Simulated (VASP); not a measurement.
# MnAs: magnetic moments, functional by functional

Aim: the magnetic moments of MnAs at several levels of theory. The starting structure is a measured crystal structure from the Crystallography Open Database. The reference starts from ferromagnetic moments.

Main program and level: VASP 6.6.1; Kohn-Sham DFT with plane waves and PAW; PBEsol, LDA, PBE, r2SCAN, PBEsol + spin-orbit coupling and HSE06.

The database entry behind the starting cell differs from later determinations by our own check (0.1 to 0.3 % short, probably kX units), so it need not match the best structure at ambient conditions.

## (1) The starting structure

The structure is hexagonal, space group P6_3/mmc (No. 194). Conventional cell: a = 3.710 Å, b = 3.710 Å, c = 5.691 Å, α = 90.00°, β = 90.00°, γ = 120.00°. As has 6 Mn at 2.57 Å nearest. Nearest to Mn lie 6 As at 2.57 Å and 2 Mn at 2.85 Å. Farther neighbours are not listed.

Coordinates:

```cif
data_structure
_symmetry_space_group_name_H-M 'P 1'
_symmetry_Int_Tables_number 1
_cell_length_a 3.7100
_cell_length_b 3.7100
_cell_length_c 5.6910
_cell_angle_alpha 90.000
_cell_angle_beta 90.000
_cell_angle_gamma 120.000
_cell_volume 67.84
loop_
_atom_site_label
_atom_site_type_symbol
_atom_site_fract_x
_atom_site_fract_y
_atom_site_fract_z
_atom_site_occupancy
As1 As 0.66667 0.33333 0.75000 1
As2 As 0.33333 0.66667 0.25000 1
Mn3 Mn 0.00000 0.00000 0.50000 1
Mn4 Mn 0.00000 0.00000 0.00000 1
```

## (2) Run with PBEsol

PBEsol restores the gradient expansion of exchange and is tuned for the cells of solids.

File INCAR:

```
SYSTEM = MnAs
PREC = Accurate
ENCUT = 400
EDIFF = 1E-06
NELM = 150
ISMEAR = 0
SIGMA = 0.03
LREAL = .FALSE.
ALGO = Normal
GGA = PS
ISPIN = 2
MAGMOM = 0 0 4 4
LMAXMIX = 4
LORBIT = 11
LWAVE = .FALSE.
LCHARG = .FALSE.
KPAR = 4
```

File POSCAR:

```
MnAs
1.0
    3.7100000000      0.0000000000      0.0000000000
   -1.8550000000      3.2129542480      0.0000000000
    0.0000000000      0.0000000000      5.6910000000
As Mn
2 2
Direct
    0.6666666667      0.3333333333      0.7500000000
    0.3333333333      0.6666666667      0.2500000000
    0.0000000000      0.0000000000      0.5000000000
    0.0000000000      0.0000000000      0.0000000000
```

File KPOINTS:

```
Automatic mesh
0
Gamma
6 6 4
0 0 0
```

The projector-augmented-wave data sets are As and Mn_pv (PBE family, release 64).

Command:

```bash
> mpirun -np 4 vasp_std
```

The log of the run:

```text
[banner, memory and clock lines left out]
running    4 mpi-ranks, on    1 nodes
 distrk:  each k-point on    1 cores,    4 groups
 distr:  one band on    1 cores,    1 groups

 POSCAR found type information on POSCAR AsMn
 POSCAR found :  2 types and       4 ions
|                                                                             |
|               ----> ADVICE to this user running VASP <----                  |
|                                                                             |
|     You enforced a specific xc type in the INCAR file but a different       |
|     [... a line on the potential file left out ...]
|     I HOPE YOU KNOW WHAT YOU ARE DOING!                                     |
|                                                                             |

 LDA part: xc-table for (Slater+PW92), standard interpolation
 POSCAR, INCAR and KPOINTS ok, starting setup
 FFT: planning ... GRIDC
 FFT: planning ... GRID_SOFT
 FFT: planning ... GRID
 WAVECAR not read
 entering main loop
       N       E                     dE             d eps       ncg     rms          rms(c)
DAV:   1     0.291609955594E+03    0.29161E+03   -0.17738E+04  2448   0.125E+03
DAV:   2    -0.148369628057E+02   -0.30645E+03   -0.29381E+03  2236   0.368E+02
DAV:   3    -0.327628391084E+02   -0.17926E+02   -0.17415E+02  2514   0.946E+01
DAV:   4    -0.331786314156E+02   -0.41579E+00   -0.41340E+00  2454   0.133E+01
DAV:   5    -0.331834981316E+02   -0.48667E-02   -0.48650E-02  2428   0.174E+00    0.190E+01
DAV:   6    -0.340352254316E+02   -0.85173E+00   -0.39802E+01  2300   0.633E+01    0.223E+01
DAV:   7    -0.301487172393E+02    0.38865E+01   -0.17356E+01  2272   0.456E+01    0.600E+00
DAV:   8    -0.302548671208E+02   -0.10615E+00   -0.11743E+00  2298   0.631E+00    0.318E+00
DAV:   9    -0.302521623246E+02    0.27048E-02   -0.17267E-01  2324   0.337E+00    0.160E+00
DAV:  10    -0.302500810470E+02    0.20813E-02   -0.23934E-02  2354   0.969E-01    0.919E-01
DAV:  11    -0.302536164849E+02   -0.35354E-02   -0.87550E-03  2376   0.830E-01    0.273E-01
DAV:  12    -0.302539387001E+02   -0.32222E-03   -0.13446E-03  2494   0.278E-01    0.623E-02
DAV:  13    -0.302538987268E+02    0.39973E-04   -0.13400E-04  2380   0.827E-02    0.535E-02
DAV:  14    -0.302539132482E+02   -0.14521E-04   -0.51543E-05  2362   0.614E-02    0.102E-02
DAV:  15    -0.302539139133E+02   -0.66515E-06   -0.40271E-06  1866   0.134E-02
   1 F= -.30253914E+02 E0= -.30253494E+02  d E =-.840800E-03  mag=     6.2443
```

It took 10 s on 4 MPI ranks of Intel Xeon 6975P-C (Granite Rapids), shared host; peak memory 0.75 GiB; 39 s of CPU time.

The logs omit lines about the potential files and the build; timing stands in the text.

Parts of OUTCAR (step 2):

```text
ion  position               nearest neighbor table
   1  0.667  0.333  0.750-   3 2.57   4 2.57   3 2.57   4 2.57   3 2.57   4 2.57
   2  0.333  0.667  0.250-   3 2.57   4 2.57   3 2.57   4 2.57   3 2.57   4 2.57
   3  0.000  0.000  0.500-   1 2.57   2 2.57   2 2.57   1 2.57   1 2.57   2 2.57   4 2.85   4 2.85

  LATTYP: Found a hexagonal cell.
 ALAT       =     3.7100000000
 C/A-ratio  =     1.5339622642

 Subroutine GETGRP returns: Found 24 space group operations
 (whereof 12 operations were pure point group operations)

The static configuration has the point symmetry D_3d.
 The point group associated with its full space group is D_6h.

 Found     21 irreducible k-points:

   k-points           NKPTS =     21   k-points in BZ     NKDIM =     21   number of bands    NBANDS=     26

   dimension x,y,z NGX =    24 NGY =   24 NGZ =   40
   dimension x,y,z NGXF=    48 NGYF=   48 NGZF=   80

   ENCUT  =  400.0 eV  29.40 Ry    5.42 a.u.   6.05  6.05  9.28*2*pi/ulx,y,z

   NELECT =      36.0000    total number of electrons

 k-points in reciprocal lattice and weights: Automatic mesh
   0.00000000  0.00000000  0.00000000       0.007
   0.16666667  0.00000000  0.00000000       0.042
   0.33333333 -0.00000000  0.00000000       0.042
   0.50000000  0.00000000  0.00000000       0.021
   0.16666667  0.16666667  0.00000000       0.042
   0.33333333  0.16666667  0.00000000       0.083
   0.33333333  0.33333333  0.00000000       0.014
   0.00000000  0.00000000  0.25000000       0.014
   0.16666667  0.00000000  0.25000000       0.083
[...]
0.33333333  0.16666667  0.50000000       0.083
   0.33333333  0.33333333  0.50000000       0.014

 average (electrostatic) potential at core
       1 -47.8840       2 -47.8840       3 -68.0158       4 -68.0158

 E-fermi :   6.7049

 spin component 1
 k-point     1 :       0.0000    0.0000    0.0000
  band No.  band energies     occupation
    ...
     15       3.9772      1.00000
     16       3.9772      1.00000
     17       4.8528      1.00000
     18       4.8528      1.00000
     19       6.2298      1.00000
     20       7.2380      0.00000
     21       7.2380      0.00000
     22       8.1640      0.00000
     23       9.5269      0.00000
     24       9.5269      0.00000
    ...

 k-point     2 :       0.1667    0.0000    0.0000
  band No.  band energies     occupation
    ...
     17       4.7457      1.00000
     18       4.8419      1.00000
     19       5.7535      1.00000
     20       6.1559      1.00000
     21       6.6896      0.76508
     22       7.9581      0.00000
     23       8.5213      0.00000
     24       9.5139      0.00000
     25      11.6794      0.00000
     26      13.1846      0.00000

 k-point     3 :       0.3333   -0.0000    0.0000
  band No.  band energies     occupation
    ...
     18       4.8214      1.00000
     19       4.8488      1.00000
     20       5.5387      1.00000
     21       5.7744      1.00000
     22       6.5413      1.00000
     23       8.2818      0.00000
     24       9.7096      0.00000
     25      11.3491      0.00000
     26      12.3004      0.00000

 k-point     4 :       0.5000    0.0000    0.0000
  band No.  band energies     occupation
    ...
     18       4.5794      1.00000
     19       4.6072      1.00000
     20       4.8130      1.00000
     21       5.0795      1.00000
     22       6.1093      1.00000
     23       7.7343      0.00000
     24       9.8222      0.00000
     25      11.3596      0.00000
     26      11.4709      0.00000

 k-point     5 :       0.1667    0.1667    0.0000
  band No.  band energies     occupation
    ...
     17       4.6584      1.00000
     18       4.8099      1.00000
     19       4.8709      1.00000
     20       5.6143      1.00000
     21       5.9873      1.00000
     22       8.0091      0.00000
     23       8.0976      0.00000
     24       8.5258      0.00000
     25      11.7555      0.00000
     26      13.3127      0.00000

 k-point     6 :       0.3333    0.1667    0.0000
  band No.  band energies     occupation
    ...
     17       4.6022      1.00000
     18       4.7247      1.00000
     19       4.7863      1.00000
     20       4.8267      1.00000
     21       5.4768      1.00000
     22       6.7548      0.00938
     23       7.6142      0.00000
     24       8.0802      0.00000
     25      10.4630      0.00000
     26      12.8486      0.00000

  Total       -3.3726338     -3.3726338     -4.5496554      0.0000000      0.0000000      0.0000000
  in kB      -79.6549435    -79.6549435   -107.4538665      0.0000000      0.0000000      0.0000000
  external PRESSURE =     -88.9212512 kB  Pullay stress =       0.0000000 kB

  energy-cutoff  :      400.00
  volume of cell :       67.84
      direct lattice vectors                 reciprocal lattice vectors
     3.710000000  0.000000000  0.000000000     0.269541779  0.155620019  0.000000000
    -1.855000000  3.212954248  0.000000000     0.000000000  0.311240037  0.000000000
     0.000000000  0.000000000  5.691000000     0.000000000  0.000000000  0.175716043

 POSITION                                       TOTAL-FORCE (eV/Angst)
 -----------------------------------------------------------------------------------
      1.85500      1.07098      4.26825         0.000000     -0.000000      0.000000
     -0.00000      2.14197      1.42275         0.000000      0.000000      0.000000
      0.00000      0.00000      2.84550        -0.000000      0.000000      0.000000
      0.00000      0.00000      0.00000        -0.000000      0.000000      0.000000
 -----------------------------------------------------------------------------------
    total drift:                               -0.000000      0.000000     -0.000000

  FREE ENERGIE OF THE ION-ELECTRON SYSTEM (eV)
  ---------------------------------------------------
  free  energy   TOTEN  =       -30.2539139133 eV

  energy  without entropy=      -30.2530731131  energy(sigma->0) =      -30.25349351

 total charge
# of ion       s       p       d       tot
------------------------------------------
    1        1.229   1.501   0.049   2.779
    2        1.229   1.501   0.049   2.779
    3        0.283   6.242   5.058  11.583
    4        0.283   6.242   5.058  11.583
--------------------------------------------------
tot          3.024  15.486  10.215  28.724

 magnetization (x)
# of ion       s       p       d       tot
------------------------------------------
    1        0.010  -0.138   0.008  -0.120
    2        0.010  -0.138   0.008  -0.120
    3        0.035   0.023   3.117   3.175
    4        0.035   0.023   3.117   3.175
--------------------------------------------------
tot          0.090  -0.229   6.249   6.110

[... 6 further parts left out ...]
```

The run shows no gap at this level; if that holds and bands cross the Fermi level widely, this k-mesh is coarse for it. The PAW data sets were made with PBE, which is usual practice but a small mismatch for other functionals. At this level the cell is under a tension of 8.9 GPa, so at these settings it is away from equilibrium.

PBEsol: the moments inside the Mn spheres have a mean size of 3.17 μB, and the cell carries 6.24 μB, with no gap.

## (3) Run with LDA

LDA, the lowest rung, knows the local density alone.

INCAR: that of step 2 with these lines changed.

```diff
@@ -9,3 +9,3 @@
 ALGO = Normal
-GGA = PS
+GGA = CA
 ISPIN = 2
```

POSCAR is that of step 2.

KPOINTS is that of step 2.

The projector-augmented-wave data sets are As and Mn_pv (LDA family, release 64).

Command:

```bash
> mpirun -np 4 vasp_std
```

The log of the run:

```text
[banner, memory and clock lines left out]
running    4 mpi-ranks, on    1 nodes
[...]
LDA part: xc-table for (Slater(with rela. corr.)+CA(PZ))
 , standard interpolation
 POSCAR, INCAR and KPOINTS ok, starting setup
[...]
entering main loop
       N       E                     dE             d eps       ncg     rms          rms(c)
DAV:   1     0.292604418335E+03    0.29260E+03   -0.17714E+04  2448   0.125E+03
DAV:   2    -0.150820940642E+02   -0.30769E+03   -0.29546E+03  2236   0.368E+02
DAV:   3    -0.332602898884E+02   -0.18178E+02   -0.17647E+02  2508   0.955E+01
DAV:   4    -0.336904826155E+02   -0.43019E+00   -0.42762E+00  2454   0.136E+01
[...]
DAV:  15    -0.309755573840E+02   -0.31058E-05   -0.24322E-05  2472   0.434E-02    0.242E-02
DAV:  16    -0.309755596884E+02   -0.23044E-05   -0.30039E-06  1778   0.141E-02    0.115E-02
DAV:  17    -0.309755601166E+02   -0.42823E-06   -0.31927E-07  1146   0.508E-03
   1 F= -.30975560E+02 E0= -.30974104E+02  d E =-.291155E-02  mag=     5.8644
```

The job ended after 9.4 s (4 MPI ranks; peak memory 0.67 GiB; 35 s of CPU time).

From OUTCAR (step 3):

```text
  Total       -6.0350519     -6.0350519     -7.0114868      0.0000000      0.0000000     -0.0000000
  in kB     -142.5359956   -142.5359956   -165.5974591      0.0000000      0.0000000     -0.0000000
  external PRESSURE =    -150.2231501 kB  Pullay stress =       0.0000000 kB

 POSITION                                       TOTAL-FORCE (eV/Angst)
 -----------------------------------------------------------------------------------
      1.85500      1.07098      4.26825         0.000000     -0.000000      0.000000
     -0.00000      2.14197      1.42275        -0.000000      0.000000      0.000000
      0.00000      0.00000      2.84550        -0.000000      0.000000      0.000000
      0.00000      0.00000      0.00000        -0.000000      0.000000      0.000000
 -----------------------------------------------------------------------------------
    total drift:                               -0.000000      0.000000     -0.000000

  FREE ENERGIE OF THE ION-ELECTRON SYSTEM (eV)
  ---------------------------------------------------
  free  energy   TOTEN  =       -30.9755601166 eV

  energy  without entropy=      -30.9726485648  energy(sigma->0) =      -30.97410434

 magnetization (x)
# of ion       s       p       d       tot
------------------------------------------
    1        0.005  -0.107   0.007  -0.095
    2        0.005  -0.107   0.007  -0.095
    3        0.029   0.018   2.896   2.943
    4        0.029   0.018   2.896   2.943
--------------------------------------------------
tot          0.068  -0.178   5.807   5.697

[... 2 parts as in an earlier step ...]

[... 1 further part left out ...]
[key lines of the parts left out:]
E-fermi :   6.5777
```

LDA: the moments inside the Mn spheres have a mean size of 2.94 μB, and the cell carries 5.86 μB, with no gap.

## (4) Run with PBE

PBE, the usual starting point, adds the gradient of the density.

INCAR: that of step 3 with these lines changed.

```diff
@@ -9,3 +9,3 @@
 ALGO = Normal
-GGA = CA
+GGA = PE
 ISPIN = 2
```

POSCAR is that of step 3.

KPOINTS is that of step 3.

Potentials, in the order of the species: As and Mn_pv (PBE family, release 64).

Command:

```bash
> mpirun -np 4 vasp_std
```

The log of the run:

```text
[banner, memory and clock lines left out]
running    4 mpi-ranks, on    1 nodes
[...]
LDA part: xc-table for (Slater+PW92), standard interpolation
 POSCAR, INCAR and KPOINTS ok, starting setup
[...]
entering main loop
       N       E                     dE             d eps       ncg     rms          rms(c)
DAV:   1     0.293243950855E+03    0.29324E+03   -0.17790E+04  2448   0.125E+03
DAV:   2    -0.125314328128E+02   -0.30578E+03   -0.29305E+03  2236   0.368E+02
DAV:   3    -0.303521512005E+02   -0.17821E+02   -0.17324E+02  2512   0.944E+01
DAV:   4    -0.307641090453E+02   -0.41196E+00   -0.40943E+00  2456   0.133E+01
[...]
DAV:  14    -0.282207022759E+02   -0.13441E-04   -0.41492E-05  2336   0.531E-02    0.109E-02
DAV:  15    -0.282207036425E+02   -0.13665E-05   -0.28941E-06  1736   0.101E-02    0.452E-03
DAV:  16    -0.282207026925E+02    0.94998E-06   -0.36000E-07  1190   0.475E-03
   1 F= -.28220703E+02 E0= -.28220393E+02  d E =-.619926E-03  mag=     6.2685
```

Elapsed: 11 s, on 4 MPI ranks; peak memory 0.75 GiB.

OUTCAR, selected parts (step 4):

```text
  Total       -1.2655396     -1.2655396     -2.3707633      0.0000000     -0.0000000      0.0000000
  in kB      -29.8895436    -29.8895436    -55.9927418      0.0000000     -0.0000000      0.0000000
  external PRESSURE =     -38.5906097 kB  Pullay stress =       0.0000000 kB

 POSITION                                       TOTAL-FORCE (eV/Angst)
 -----------------------------------------------------------------------------------
      1.85500      1.07098      4.26825         0.000000     -0.000000      0.000000
     -0.00000      2.14197      1.42275        -0.000000      0.000000      0.000000
      0.00000      0.00000      2.84550         0.000000      0.000000      0.000000
      0.00000      0.00000      0.00000         0.000000      0.000000      0.000000
 -----------------------------------------------------------------------------------
    total drift:                               -0.000000      0.000000     -0.000000

  FREE ENERGIE OF THE ION-ELECTRON SYSTEM (eV)
  ---------------------------------------------------
  free  energy   TOTEN  =       -28.2207026925 eV

  energy  without entropy=      -28.2200827667  energy(sigma->0) =      -28.22039273

 magnetization (x)
# of ion       s       p       d       tot
------------------------------------------
    1        0.011  -0.145   0.008  -0.126
    2        0.011  -0.145   0.008  -0.126
    3        0.037   0.024   3.141   3.202
    4        0.037   0.024   3.141   3.202
--------------------------------------------------
tot          0.095  -0.241   6.297   6.151

[... 2 parts as in an earlier step ...]

[... 1 further part left out ...]
[key lines of the parts left out:]
E-fermi :   6.8657
```

PBE: the moments inside the Mn spheres have a mean size of 3.20 μB, and the cell carries 6.27 μB, with no gap.

## (5) Run with r2SCAN

r2SCAN adds the kinetic-energy density, costs more than a GGA and is run with LASPH.

INCAR: that of step 4 with these lines changed.

```diff
@@ -9,3 +9,4 @@
 ALGO = Normal
-GGA = PE
+METAGGA = R2SCAN
+LASPH = .TRUE.
 ISPIN = 2
```

POSCAR is that of step 4.

KPOINTS is that of step 4.

Command:

```bash
> mpirun -np 4 vasp_std
```

The log of the run:

```text
[banner, memory and clock lines left out]
running    4 mpi-ranks, on    1 nodes
[...]
[... a notice as in an earlier step ...]

 LDA part: xc-table for (None), standard interpolation
 POSCAR, INCAR and KPOINTS ok, starting setup
[...]
entering main loop
       N       E                     dE             d eps       ncg     rms          rms(c)
DAV:   1     0.269289248800E+03    0.26929E+03   -0.18295E+04  2456   0.129E+03
DAV:   2    -0.499034519723E+02   -0.31919E+03   -0.30601E+03  2238   0.381E+02
DAV:   3    -0.686438687696E+02   -0.18740E+02   -0.18205E+02  2540   0.987E+01
DAV:   4    -0.690805294474E+02   -0.43666E+00   -0.43475E+00  2464   0.139E+01
[...]
DAV:  17    -0.608392367999E+02    0.11890E-05   -0.28018E-07  1160   0.430E-03    0.169E-03
DAV:  18    -0.608392384947E+02   -0.16948E-05   -0.60576E-08  1148   0.237E-03    0.579E-04
DAV:  19    -0.608392387658E+02   -0.27111E-06   -0.88417E-09  1152   0.639E-04
   1 F= -.60839239E+02 E0= -.60838729E+02  d E =-.101891E-02  mag=     7.0972
```

It took 36 s on 4 MPI ranks; peak memory 0.8 GiB.

OUTCAR, selected parts (step 5):

```text
  Total        0.4726501      0.4726501     -0.1784632      0.0000000     -0.0000000      0.0000000
  in kB       11.1630620     11.1630620     -4.2149476      0.0000000     -0.0000000      0.0000000
  external PRESSURE =       6.0370588 kB  Pullay stress =       0.0000000 kB

 POSITION                                       TOTAL-FORCE (eV/Angst)
 -----------------------------------------------------------------------------------
      1.85500      1.07098      4.26825         0.000000      0.000000      0.000000
     -0.00000      2.14197      1.42275        -0.000000      0.000000      0.000000
      0.00000      0.00000      2.84550        -0.000000     -0.000000      0.000000
      0.00000      0.00000      0.00000        -0.000000     -0.000000      0.000000
 -----------------------------------------------------------------------------------
    total drift:                               -0.000000      0.000000     -0.000000

  FREE ENERGIE OF THE ION-ELECTRON SYSTEM (eV)
  ---------------------------------------------------
  free  energy   TOTEN  =       -60.8392387658 eV

  energy  without entropy=      -60.8382198517  energy(sigma->0) =      -60.83872931

 magnetization (x)
# of ion       s       p       d       tot
------------------------------------------
    1        0.018  -0.200   0.008  -0.174
    2        0.018  -0.200   0.008  -0.174
    3        0.039   0.033   3.607   3.679
    4        0.039   0.033   3.607   3.679
--------------------------------------------------
tot          0.114  -0.335   7.230   7.009

[... 2 parts as in an earlier step ...]

[... 1 further part left out ...]
[key lines of the parts left out:]
E-fermi :   7.0786
```

r2SCAN: the moments inside the Mn spheres have a mean size of 3.68 μB, and the cell carries 7.10 μB, with no gap.

(Part 1 of 2 ends here.)

[Lines on the potential files, build, host, timing and source positions are cut from VASP's logs without a mark.]

[Logs are printed without paths, hosts, clocks, repeated set-up lines and the standing remarks that a program may print on its own settings, such as how far it seeks lower states.]

[Hosts, paths, dates, database ids (printed as entryN), source tags and the programs' standing remarks are cut or masked in the printed files.]
